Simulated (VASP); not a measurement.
Input of a VASP 6.6.1 run:

INCAR

```
PREC     = Accurate       # precision mode
ENCUT    = 520            # plane-wave cutoff, eV
EDIFF    = 1E-7           # SCF threshold, eV
ISMEAR   = 0              # smearing method
SIGMA    = 0.15           # smearing width, eV
LREAL    = False          # projectors in reciprocal space
LASPH    = True           # aspherical terms in the spheres
NELM     = 80             # most SCF steps
ALGO     = Fast           # electronic algorithm
ISIF     = 2              # what is computed and relaxed
LWAVE    = False          # write WAVECAR
LCHARG   = False          # write CHGCAR
GGA      = PS             # functional
NBANDS   = 18             # bands
```

Contents of KPOINTS:

```
Automatic mesh
0
Gamma
  14 14 14
```

File POSCAR:

```
ScHg
1.0
    3.4800000000      0.0000000000      0.0000000000
    0.0000000000      3.4800000000      0.0000000000
    0.0000000000      0.0000000000      3.4452000000
Sc Hg
1 1
Direct
    0.5000000000      0.5000000000      0.5000000000
    0.0000000000      0.0000000000      0.0000000000
```

Potentials or basis: VASP PAW PBE potentials, release 64 (Sc_sv, Hg).

Launch:

```console
$ cat potpaw_PBE.64/Sc_sv/POTCAR potpaw_PBE.64/Hg/POTCAR > POTCAR
$ mpirun -np 1 vasp_std > vasp.out
```

Question: Predict the pressure.

Answer: 0.1 GPa.

Stress tensor (GPa, compression positive):
```
0.02 0.00 0.00
0.00 0.02 0.00
0.00 0.00 0.34
```

Caveat: the cell differs from its parent crystal (strain -0.0100 x Voigt [0, 0, 1, 0, 0, 0]); the PAW data sets were made with another functional, which shifts forces and pressure a little.

A run of the PBEsol single point behind this (2 atoms in its input) needed 1.9 min of wall time on one MPI rank of Intel Xeon 6975P-C (Granite Rapids). The host was shared with other jobs, which can slow a run.
